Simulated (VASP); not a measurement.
Crystal: ReOs.

```
Re Os
1.0
     2.75733    0.00000    0.00000
    -1.37867    2.38792    0.00000
     0.00000    0.00000    4.38243
Re Os
1 1
Direct
  0.66667 0.33333 0.50000
  0.00000 0.00000 0.00000
```

The cell comes from a database or a generator and needn't be the stable form of this composition.

Base run:

| Quantity | Value |
| --- | --- |
| Program | VASP 6.6.1 |
| Functional | BLYP |
| Potentials or basis | VASP PAW PBE potentials, release 64 (Re, Os) |
| Cutoff | 520 eV |
| k mesh | 9 × 9 × 5 |
| Occupations | methfessel-paxton, width 0.1 eV |
| Spin | no spin polarisation |

Its results: band gap on the k mesh none (metal or under the smearing width); pressure 22.4 GPa.

**Question.** The run is repeated on the same cell with these changes: functional from BLYP to PBEsol; further incar settings from ALGO = Normal; EDIFF = 1e-06; NBANDS = 14 to ALGO = Fast; EDIFF = 1e-06; NBANDS = 14. What comes out?

**Answer.** Band gap on the k mesh none (metal or under the smearing width); pressure -6.3 GPa.

Caveats: so large a pressure means that the cell lies far from this level's equilibrium, or that cutoff or potentials fall short (some runs); the potentials were made for another functional, which shifts forces and pressure (some runs); the PAW data sets were made with another functional, which shifts forces and pressure a little (some runs).

Wall time of the runs with 2 atoms in the input: PBEsol single point, 8.5 s; BLYP single point, 14 s. They ran on one MPI rank of Intel Xeon 6975P-C (Granite Rapids). Launch command: `mpirun -np 1 vasp_std > vasp.out`. This isn't a like-for-like benchmark. The hosts were shared with other jobs.
